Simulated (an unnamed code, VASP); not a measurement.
**TlCl: VASP beside the unnamed code**

Aim: how closely do two programs agree when they are given the same cell, functional and k mesh? The cell is taken from a series of VASP runs on this material, whose earlier steps may have relaxed, scaled or displaced it; both programs get it as it stands.

Program: the unnamed code. Level of theory: plane waves, with VASP 6.6.1 beside it; band structure at LDA, spin-orbit coupling and single point at LDA, spin-orbit coupling. Results are calculated unless marked as measured.

## Step 1: The structure

The structure is cubic, space group Fm-3m (No. 225). The conventional cell has a = 6.439 Å, b = 6.439 Å, c = 6.439 Å, α = 90.00°, β = 90.00°, γ = 90.00°. Nearest to Tl lie 6 Cl at 3.22 Å. Cl has 6 Tl at 3.22 Å nearest. Farther neighbours and most contacts between anions are not listed.

## Step 2: unnamed code: band structure, LDA, spin-orbit coupling

The unnamed code runs on its fully relativistic PAW (standard-fr) files.

The same path points are solved in both programs, so levels can be compared one by one.

Contents of input.yaml:

```yaml
crystal:
  lattice:
    - [0.0, 3.219551, 3.219551]
    - [3.219551, 0.0, 3.219551]
    - [3.219551, 3.219551, 0.0]
  atoms:
    - { symbol: Tl, position: [0.0, 0.0, 0.0] }
    - { symbol: Cl, position: [0.5, 0.5, 0.5] }
hamiltonian:
  xc: lda
  pseudopotentials: { kind: paw_fr }
magnetization:
  noncollinear: true
  spin_orbit: true
kpoints:
  mp_grid: { grid: [8, 8, 8] }
  band_path:
    path:
      - [0.0, 0.0, 0.0]
      - [0.16667, 0.0, 0.16667]
      - [0.33333, 0.0, 0.33333]
      - [0.5, 0.0, 0.5]
      - [0.5, 0.08333, 0.58333]
      - [0.5, 0.18333, 0.68333]
      - [0.5, 0.25, 0.75]
      - [0.45, 0.3, 0.75]
      - [0.40833, 0.34167, 0.75]
      - [0.35, 0.35, 0.7]
      - [0.225, 0.225, 0.45]
      - [0.075, 0.075, 0.15]
      - [0.03333, 0.03333, 0.03333]
      - [0.23333, 0.23333, 0.23333]
      - [0.4, 0.4, 0.4]
      - [0.5, 0.5, 0.5]
      - [0.51667, 0.46667, 0.51667]
      - [0.55833, 0.38333, 0.55833]
      - [0.60833, 0.28333, 0.60833]
      - [0.60833, 0.25, 0.64167]
      - [0.55833, 0.25, 0.69167]
      - [0.51667, 0.25, 0.73333]
      - [0.5, 0.3, 0.7]
      - [0.5, 0.38333, 0.61667]
      - [0.5, 0.48333, 0.51667]
      - [0.475, 0.475, 0.55]
      - [0.425, 0.425, 0.65]
      - [0.38333, 0.38333, 0.73333]
      - [0.59167, 0.18333, 0.59167]
      - [0.55, 0.1, 0.55]
      - [0.5, 0.0, 0.5]
    npoints: 1
scf:
  occupations: { method: gaussian, width: 0.02 }
  n_extra_bands: 14
output:
  forces: true
  stress: true
  eigenvalues: true
  write_density: true
  write_potential: true
  elf: true
  volumetric_format: npy
```

On the command line:

```
$ dft run input.yaml --threads 2 --pin off --max-ram 4608MiB --backend cpu --events-out ev --progress --plain --runs-dir out
```

Numbers of over 12 decimals in the logs are rounded to 6 here.

The program printed:

```text
scf.n_extra_bands = 14 over 20 filled bands (N_el = 20.0): the run solves 34 bands
Engine: dft, aarch64-unknown-linux-gnu
Pseudopotentials: kind: paw_fr
Pseudopotential: Tl, paw_fr, valence charge 13, recommended cutoff 420 eV (normal), Tl.paw#standard-fr
Pseudopotential: Cl, paw_fr, valence charge 7, recommended cutoff 420 eV (normal), Cl.paw#standard-fr
Functional definition: SPW92
  exchange = slater_x
  correlation = pw_c
non-collinear run that drives no moment, with spin-orbit: no starting moment large enough to seed its density (crystal.atoms[].spin), no starting occupations that ask for one, no magnetisation constraint and no magnetic field, so the semilocal B_xc is pinned to zero
Crystal: 2 atoms, lattice volume = 66.745 Å³
Basis set: ecut = 420 eV, 1291 PW (Γ)
Bands: 34, of which v1, the nominal top of the filled ones, is band 20 counted from 1 (19 counted from 0)
Symmetry: 48 space group operations + 48 with time reversal
Magnetic group: BNS 225.117 (UNI 1619), of the structure as read, at distance tolerance 4.1e-5 Å
k-points: 29 of 512
Projection manifold: j_resolved (fully-relativistic pseudo-atomic orbitals)
Non-local potential: Tl, projectors of the file, l = 0: 2, l = 1: 4, l = 2: 4, l = 3: 2
Non-local potential: Cl, projectors of the file, l = 0: 2, l = 1: 4, l = 2: 4
PAW form: soft (Blöchl's): semilocal exchange-correlation on the pseudo side does not see the compensation charge
PAW frozen core: Tl, regenerated for the run's functional, and the local potential with it (the file was generated under x = pbe(κ = 0.804, μ = 0.219515), c = pbe(β = 0.066725))
PAW frozen core: Cl, regenerated for the run's functional, and the local potential with it (the file was generated under x = pbe(κ = 0.804, μ = 0.219515), c = pbe(β = 0.066725))
PAW one-centre angular grid: Tl, 590 points (default); XC on 64 Gauss nodes
PAW one-centre angular grid: Cl, 110 points (default); XC on 64 Gauss nodes
Initial density: superposition of atomic densities (chi_scale 0.1, normalization cell, long waves kept (reshape's long-wave potential 0.00 eV rms))
Initial wavefunctions: pseudopotential atomic-orbital guess
Functional: x = slater, c = lda
SCF iter   1: F=—  HF=-12227.026461 eV  |F-HF|=—  |Δ(HF+E_count)|=         —  Δρ=4.11e-2  dr2=2.15e0  dr2_m=0.00e0 (ungated)  ethr=3.10e-3  |M|=0.00e0 ∫|m|=0.00e0 μB  |m|>n=0.0e0 m-floor=0.0e0 τ_xc=0.0e0  β_m=0.30  ⟨swp⟩=6.9  Hψ=2473  notcnv=0  defer=70
preconditioner: auto → none  [insulator: Δε(μ)=1.182 eV  Ē_g=15.852 eV  σ=0.020 eV  W_gap=1.00  n_scr=14 (ndim 8)  ℏωp=20.3 eV  f_vac=0.012  D(μ)=0.00/eV (n_scr^D=0)  ε∞_Penn≈2.6]
SCF iter   2: F=—  HF=-12226.358727 eV  |F-HF|=—  |Δ(HF+E_count)|=   6.68e-1  Δρ=9.94e-3  dr2=1.02e-1  dr2_m=0.00e0 (ungated)  ethr=3.10e-3  |M|=0.00e0 ∫|m|=0.00e0 μB  |m|>n=0.0e0 m-floor=0.0e0 τ_xc=0.0e0  β_m=0.33  ⟨swp⟩=3.1  Hψ=1032  notcnv=0  defer=208
SCF iter   3: F=—  HF=-12226.327151 eV  |F-HF|=—  |Δ(HF+E_count)|=   3.16e-2  Δρ=4.99e-3  dr2=1.75e-2  dr2_m=0.00e0 (ungated)  ethr=5.09e-4  |M|=0.00e0 ∫|m|=0.00e0 μB  |m|>n=0.0e0 m-floor=0.0e0 τ_xc=0.0e0  β_m=0.46  ⟨swp⟩=3.0  Hψ=927  notcnv=0  defer=208
SCF iter   4: F=—  HF=-12226.324726 eV  |F-HF|=—  |Δ(HF+E_count)|=   2.43e-3  Δρ=1.70e-3  dr2=1.21e-3  dr2_m=0.00e0 (ungated)  ethr=8.77e-5  |M|=0.00e0 ∫|m|=0.00e0 μB  |m|>n=0.0e0 m-floor=0.0e0 τ_xc=0.0e0  β_m=0.60  ⟨swp⟩=2.1  Hψ=710  notcnv=0  defer=208
SCF iter   5: F=—  HF=-12226.325026 eV  |F-HF|=—  |Δ(HF+E_count)|=   3.00e-4  Δρ=1.06e-4  dr2=5.04e-6  dr2_m=0.00e0 (ungated)  ethr=6.03e-6  |M|=0.00e0 ∫|m|=0.00e0 μB  |m|>n=0.0e0 m-floor=0.0e0 τ_xc=0.0e0  β_m=0.75  ⟨swp⟩=2.2  Hψ=700  notcnv=0  defer=208
SCF iter   6: F=—  HF=-12226.325029 eV  |F-HF|=—  |Δ(HF+E_count)|=   3.03e-6  Δρ=1.01e-5  dr2=6.29e-8  dr2_m=0.00e0 (ungated)  ethr=5.00e-10  |M|=0.00e0 ∫|m|=0.00e0 μB  |m|>n=0.0e0 m-floor=0.0e0 τ_xc=0.0e0  β_m=0.83  ⟨swp⟩=13.6  Hψ=3889  notcnv=0
SCF iter   7: F=-12226.325029 eV  HF=-12226.325029 eV  |F-HF|=2.16e-10  |Δ(HF+E_count)|=   1.71e-8  Δρ=7.76e-7  dr2=2.56e-10  dr2_m=0.00e0 (ungated)  ethr=3.14e-10  |M|=0.00e0 ∫|m|=0.00e0 μB  |m|>n=0.0e0 m-floor=0.0e0 τ_xc=0.0e0  ⟨swp⟩=5.0  Hψ=2374  notcnv=0
SCF 1 converged in 7 iterations: F = -12226.325029 eV  dr2 = 2.56e-10
  greatest PAW one-centre occupation: 0.966 electrons in one spin orbital (limit 2), on the Tl atom at site 0 (counted from 0), in its partial waves of l = 2
NSCF: frozen V_eff on 31 k-points
SCF converged after 7 iterations
Magnetization: |M| = 0.0000 μB,  M = (+0.0000, +0.0000, +0.0000) μB
Absolute magnetization: 0.0000 μB (∫|m|)
  site 0: m = (+0.0000, +0.0000, +0.0000) μB, |m| = 0.0000 μB  (R = 1.33 Å)
  site 1: m = (+0.0000, +0.0000, +0.0000) μB, |m| = 0.0000 μB  (R = 1.33 Å)
Free energy (F): -12226.325029 eV
Harris-Foulkes:  -12226.325029 eV  (|F-HF|=2.16e-10)
Internal energy: -12226.325029 eV  (E = F + TS)
E sigma→0 (E₀):  -12226.325029 eV
Fermi energy:    4.327329 eV
--- Per-component energies (eV) ---
  E_band       = -76.313657
  E_kinetic    = 490.932134
  E_local      = -1353.185733  (includes V_loc(G=0)·N_el)
  E_nonlocal   = 351.297285
  E_hartree    = 483.308128
  E_xc         = -333.864720
  E_vxc        = -263.247415  (∫ρ·V_xc dr)
  E_paw        = -10525.549038  (= ΣΔE_a)
  E_vpaw       = -268.726677  (= ΣTr[D̂ρ^β])
  E_aug_tail   = 0.000131  (compensation charges beyond the density's cutoff)
  E_ewald      = -1339.344082
  E_core_change = 0.080867  (= ΣΔE_core)
  E_smearing   = -0.000000  (= −TS)
  E_closure    = 0.000000  (closes the sum)
  Σ components = -12226.325029   (vs F -12226.325029, Δ=0.00e0)
--- Forces (eV/Å), atoms counted from 1 ---
  atom   1  Tl    -0.00000000     0.00000000    -0.00000000
  atom   2  Cl     0.00000000    -0.00000000     0.00000000
  max |Σ_I F_I| component: 1.22e-29 eV/Å
--- Stress (GPa, compression-positive) ---
       -2.713839       0.000000       0.000000
       -0.000000      -2.713839       0.000000
        0.000000       0.000000      -2.713839
  P = ⅓ Tr σ = -2.7138 GPa (-27.138 kbar)
--- Band table (eV; the first three rows and the last of 29) ---
  k-point 0: bands = [... 16 lower, 1.5821, 1.5821, 1.5821, 1.5821, 8.5522, 8.5522, 10.7145, 10.7145, ... 10 higher]
  k-point 1: bands = [... 16 lower, 1.6025, 1.6025, 1.8129, 1.8129, 8.0269, 8.0269, 9.6124, 9.6124, ... 10 higher]
  k-point 2: bands = [... 16 lower, 1.6544, 1.6544, 2.3891, 2.3891, 6.8926, 6.8926, 8.4233, 8.4233, ... 10 higher]
  k-point 28: bands = [... 16 lower, 0.6621, 0.6621, 2.4283, 2.4283, 7.0533, 7.0533, 8.2504, 8.2504, ... 10 higher]
```

Elapsed: 20 s, on 2 threads of Arm Neoverse N1, shared host; peak memory 0.47 GiB; 38 s of CPU time.

## Step 3: VASP: band structure, LDA, spin-orbit coupling

The same cell, functional (in two slightly different forms), mesh and smearing now go to VASP, with its own data sets and cutoff.

Lines of VASP's logs that name or quote its potential files are left out.

Contents of INCAR:

```
SYSTEM = TlCl
PREC = Accurate
ENCUT = 400
EDIFF = 1E-06
NELM = 100
ISMEAR = 0
SIGMA = 0.02
LREAL = .FALSE.
ALGO = Normal
GGA = CA
LNONCOLLINEAR = .TRUE.
MAGMOM = 0 0 0 0 0 0
NBANDS = 32
GGA_COMPAT = .FALSE.
LASPH = .TRUE.
LSORBIT = .TRUE.
LORBIT = 11
LWAVE = .FALSE.
LCHARG = .FALSE.
KPAR = 4
ISIF = 2
```

Contents of POSCAR:

```
TlCl
1.0
    0.0000000000      3.2195510000      3.2195510000
    3.2195510000      0.0000000000      3.2195510000
    3.2195510000      3.2195510000      0.0000000000
Tl Cl
1 1
Direct
    0.0000000000      0.0000000000      0.0000000000
    0.5000000000      0.5000000000      0.5000000000
```

Contents of KPOINTS:

```
Automatic mesh
0
Gamma
8 8 8
0 0 0
```

Contents of KPOINTS_OPT:

```
Line mode
16
Line-mode
Reciprocal
  0.00000000   0.00000000   0.00000000 GAMMA
  0.50000000   0.00000000   0.50000000 X

  0.50000000   0.00000000   0.50000000 X
  0.50000000   0.25000000   0.75000000 W

  0.50000000   0.25000000   0.75000000 W
  0.37500000   0.37500000   0.75000000 K

  0.37500000   0.37500000   0.75000000 K
  0.00000000   0.00000000   0.00000000 GAMMA

  0.00000000   0.00000000   0.00000000 GAMMA
  0.50000000   0.50000000   0.50000000 L

  0.50000000   0.50000000   0.50000000 L
  0.62500000   0.25000000   0.62500000 U

  0.62500000   0.25000000   0.62500000 U
  0.50000000   0.25000000   0.75000000 W

  0.50000000   0.25000000   0.75000000 W
  0.50000000   0.50000000   0.50000000 L

  0.50000000   0.50000000   0.50000000 L
  0.37500000   0.37500000   0.75000000 K

  0.62500000   0.25000000   0.62500000 U
  0.50000000   0.00000000   0.50000000 X
```

The projector-augmented-wave data sets are Tl_d and Cl (LDA family, release 64).

On the command line:

```
$ mpirun -np 4 vasp_ncl
```

The program printed:

```text
[banner, memory and clock lines left out]
running    4 mpi-ranks, on    1 nodes
 distrk:  each k-point on    1 cores,    4 groups
 distr:  one band on    1 cores,    1 groups

 POSCAR found type information on POSCAR TlCl
 POSCAR found :  2 types and       2 ions
 LDA part: xc-table for (Slater(with rela. corr.)+CA(PZ))
 , standard interpolation
 POSCAR, INCAR and KPOINTS ok, starting setup
 FFT: planning ... GRIDC
 FFT: planning ... GRID_SOFT
 FFT: planning ... GRID
 WAVECAR not read
 entering main loop
       N       E                     dE             d eps       ncg     rms          rms(c)
DAV:   1     0.957370182981E+02    0.95737E+02   -0.82855E+03  1944   0.879E+02
DAV:   2    -0.197743510824E+01   -0.97714E+02   -0.93853E+02  2176   0.221E+02
DAV:   3    -0.736338379900E+01   -0.53859E+01   -0.53592E+01  2240   0.449E+01
DAV:   4    -0.741658076804E+01   -0.53197E-01   -0.53185E-01  2216   0.522E+00
DAV:   5    -0.741749420822E+01   -0.91344E-03   -0.91342E-03  2240   0.693E-01    0.358E+00
DAV:   6    -0.710026656555E+01    0.31723E+00   -0.58226E-01  2120   0.424E+00    0.233E+00
DAV:   7    -0.708462594436E+01    0.15641E-01   -0.12062E-01  2200   0.156E+00    0.131E+00
DAV:   8    -0.708163964918E+01    0.29863E-02   -0.13807E-02  2168   0.764E-01    0.602E-01
DAV:   9    -0.708132658439E+01    0.31306E-03   -0.65340E-04  2216   0.189E-01    0.127E-01
DAV:  10    -0.708126477750E+01    0.61807E-04   -0.95735E-04  2136   0.161E-01    0.510E-02
DAV:  11    -0.708130946546E+01   -0.44688E-04   -0.17123E-04  2152   0.710E-02    0.128E-02
DAV:  12    -0.708130563708E+01    0.38284E-05   -0.26989E-05  2160   0.286E-02    0.842E-03
DAV:  13    -0.708130563831E+01   -0.12244E-08   -0.28174E-06  1984   0.963E-03
   1 F= -.70813056E+01 E0= -.70813056E+01  d E =-.126351E-17  mag=    -0.0000    -0.0000    -0.0000
 Start KPOINTS_OPT (optional k-point list driver)
k-point batch [1-29\160]
       N       E                     dE             ncg
DAV:   1    -0.525473309568E+03   -0.11340E+05     1944
DAV:   2    -0.331242907236E+04   -0.27870E+04     2296
DAV:   3    -0.345700338359E+04   -0.14457E+03     2280
DAV:   4    -0.345836925790E+04   -0.13659E+01     2240
DAV:   5    -0.345839325532E+04   -0.23997E-01     2296
DAV:   6    -0.345839387737E+04   -0.62205E-03     2280
DAV:   7    -0.345839389715E+04   -0.19777E-04     2288
DAV:   8    -0.345839389782E+04   -0.66655E-06     1872
[...]
k-point batch [146-160\160]
       N       E                     dE             ncg
DAV:   1     0.667020429835E+04   -0.84860E+04     1008
DAV:   2     0.525804870323E+04   -0.14122E+04     1176
DAV:   3     0.518768262154E+04   -0.70366E+02     1136
DAV:   4     0.518706519458E+04   -0.61743E+00     1184
DAV:   5     0.518705352265E+04   -0.11672E-01     1184
DAV:   6     0.518705320809E+04   -0.31456E-03     1200
DAV:   7     0.518705319803E+04   -0.10061E-04     1184
DAV:   8     0.518705319768E+04   -0.34978E-06     1040
```

Hardware: 4 MPI ranks of Intel Xeon 6975P-C (Granite Rapids), shared host.

From OUTCAR (step 3):

```text
ion  position               nearest neighbor table
   1  0.000  0.000  0.000-   2 3.22   2 3.22   2 3.22   2 3.22   2 3.22   2 3.22
   2  0.500  0.500  0.500-   1 3.22   1 3.22   1 3.22   1 3.22   1 3.22   1 3.22

  LATTYP: Found a face centered cubic cell.
 ALAT       =     6.4391020000

 Subroutine GETGRP returns: Found 48 space group operations
 (whereof 48 operations were pure point group operations)

The static configuration has the point symmetry O_h .

 Found     29 irreducible k-points:

   k-points           NKPTS =     29   k-points in BZ     NKDIM =     29   number of bands    NBANDS=     32

   dimension x,y,z NGX =    30 NGY =   30 NGZ =   30
   dimension x,y,z NGXF=    60 NGYF=   60 NGZF=   60

   ENCUT  =  400.0 eV  29.40 Ry    5.42 a.u.   7.43  7.43  7.43*2*pi/ulx,y,z

   NELECT =      20.0000    total number of electrons

 k-points in reciprocal lattice and weights: Automatic mesh
   0.00000000  0.00000000  0.00000000       0.002
   0.12500000  0.00000000  0.00000000       0.016
   0.25000000  0.00000000  0.00000000       0.016
   0.37500000  0.00000000  0.00000000       0.016
   0.50000000  0.00000000  0.00000000       0.008
   0.12500000  0.12500000  0.00000000       0.012
   0.25000000  0.12500000  0.00000000       0.047
   0.37500000  0.12500000  0.00000000       0.047
   0.50000000  0.12500000  0.00000000       0.047
[...]
-0.37500000  0.50000000  0.12500000       0.023
  -0.25000000  0.50000000  0.25000000       0.012

 average (electrostatic) potential at core
       1 -86.6650       2 -96.8349

 E-fermi :   1.4373

 k-point     1 :       0.0000    0.0000    0.0000
  band No.  band energies     occupation
    ...
     16      -0.6348      1.00000
     17      -0.4628      1.00000
     18      -0.4628      1.00000
     19      -0.4628      1.00000
     20      -0.4628      1.00000
     21       6.6942      0.00000
     22       6.6942      0.00000
     23       8.6742      0.00000
     24       8.6742      0.00000
     25       8.6742      0.00000
    ...

 k-point     2 :       0.1250    0.0000    0.0000
  band No.  band energies     occupation
    ...
     16      -0.5677      1.00000
     17      -0.4425      1.00000
     18      -0.4425      1.00000
     19      -0.2273      1.00000
     20      -0.2273      1.00000
     21       6.1367      0.00000
     22       6.1367      0.00000
     23       7.5836      0.00000
     24       7.5836      0.00000
     25       8.0915      0.00000
    ...

 k-point     3 :       0.2500    0.0000    0.0000
  band No.  band energies     occupation
    ...
     16      -0.4844      1.00000
     17      -0.3910      1.00000
     18      -0.3910      1.00000
     19       0.3559      1.00000
     20       0.3559      1.00000
     21       4.9433      0.00000
     22       4.9433      0.00000
     23       6.4267      0.00000
     24       6.4267      0.00000
     25       7.1989      0.00000
    ...

  Total       -1.1252132     -1.1252132     -1.1252132     -0.0000000      0.0000000     -0.0000000
  in kB      -27.0103051    -27.0103051    -27.0103051     -0.0000000      0.0000000     -0.0000000
  external PRESSURE =     -27.0103051 kB  Pullay stress =       0.0000000 kB

  energy-cutoff  :      400.00
  volume of cell :       66.74
      direct lattice vectors                 reciprocal lattice vectors
     0.000000000  3.219551000  3.219551000    -0.155301158  0.155301158  0.155301158
     3.219551000  0.000000000  3.219551000     0.155301158 -0.155301158  0.155301158
     3.219551000  3.219551000  0.000000000     0.155301158  0.155301158 -0.155301158

 POSITION                                       TOTAL-FORCE (eV/Angst)
 -----------------------------------------------------------------------------------
      0.00000      0.00000      0.00000        -0.000000     -0.000000     -0.000000
      3.21955      3.21955      3.21955         0.000000      0.000000      0.000000
 -----------------------------------------------------------------------------------
    total drift:                                0.000000      0.000000      0.000000

  FREE ENERGIE OF THE ION-ELECTRON SYSTEM (eV)
  ---------------------------------------------------
  free  energy   TOTEN  =        -7.0813056383 eV

  energy  without entropy=       -7.0813056383  energy(sigma->0) =       -7.08130564

 Spin-Orbit-Coupling matrix elements
 Ion:    1  E_soc:     -0.3745572
 Ion:    2  E_soc:     -0.0048455

 total charge
# of ion       s       p       d       tot
------------------------------------------
    1        1.308   0.132   9.660  11.099
    2        1.600   3.455   0.000   5.055
--------------------------------------------------
tot          2.907   3.587   9.660  16.154

 magnetization (x)
# of ion       s       p       d       tot
------------------------------------------
    1        0.000  -0.000   0.000   0.000
    2        0.000  -0.000   0.000  -0.000
--------------------------------------------------
tot          0.000  -0.000   0.000   0.000

 magnetization (y)
# of ion       s       p       d       tot
------------------------------------------
    1       -0.000  -0.000  -0.000  -0.000
    2        0.000   0.000   0.000   0.000
--------------------------------------------------
tot         -0.000  -0.000  -0.000  -0.000

 magnetization (z)
# of ion       s       p       d       tot
------------------------------------------
    1        0.000  -0.000   0.000   0.000
    2       -0.000   0.000   0.000   0.000
--------------------------------------------------
tot          0.000   0.000   0.000   0.000

[... 3 further parts left out ...]
```

VASP adds spin-orbit coupling inside the spheres on scalar-relativistic partial waves, which describe the 6p1/2 states imperfectly, so such gaps can be off by a tenth of an eV or more.

(Continued in part 2 of 2.)

[Lines on the potential files, build, host, timing and source positions are cut from VASP's logs without a mark.]

[Logs are printed without paths, hosts, clocks, repeated set-up lines and the standing remarks that a program may print on its own settings, such as how far it seeks lower states.]

[Hosts, paths, dates, database ids (printed as entryN), source tags and the programs' standing remarks are cut or masked in the printed files.]
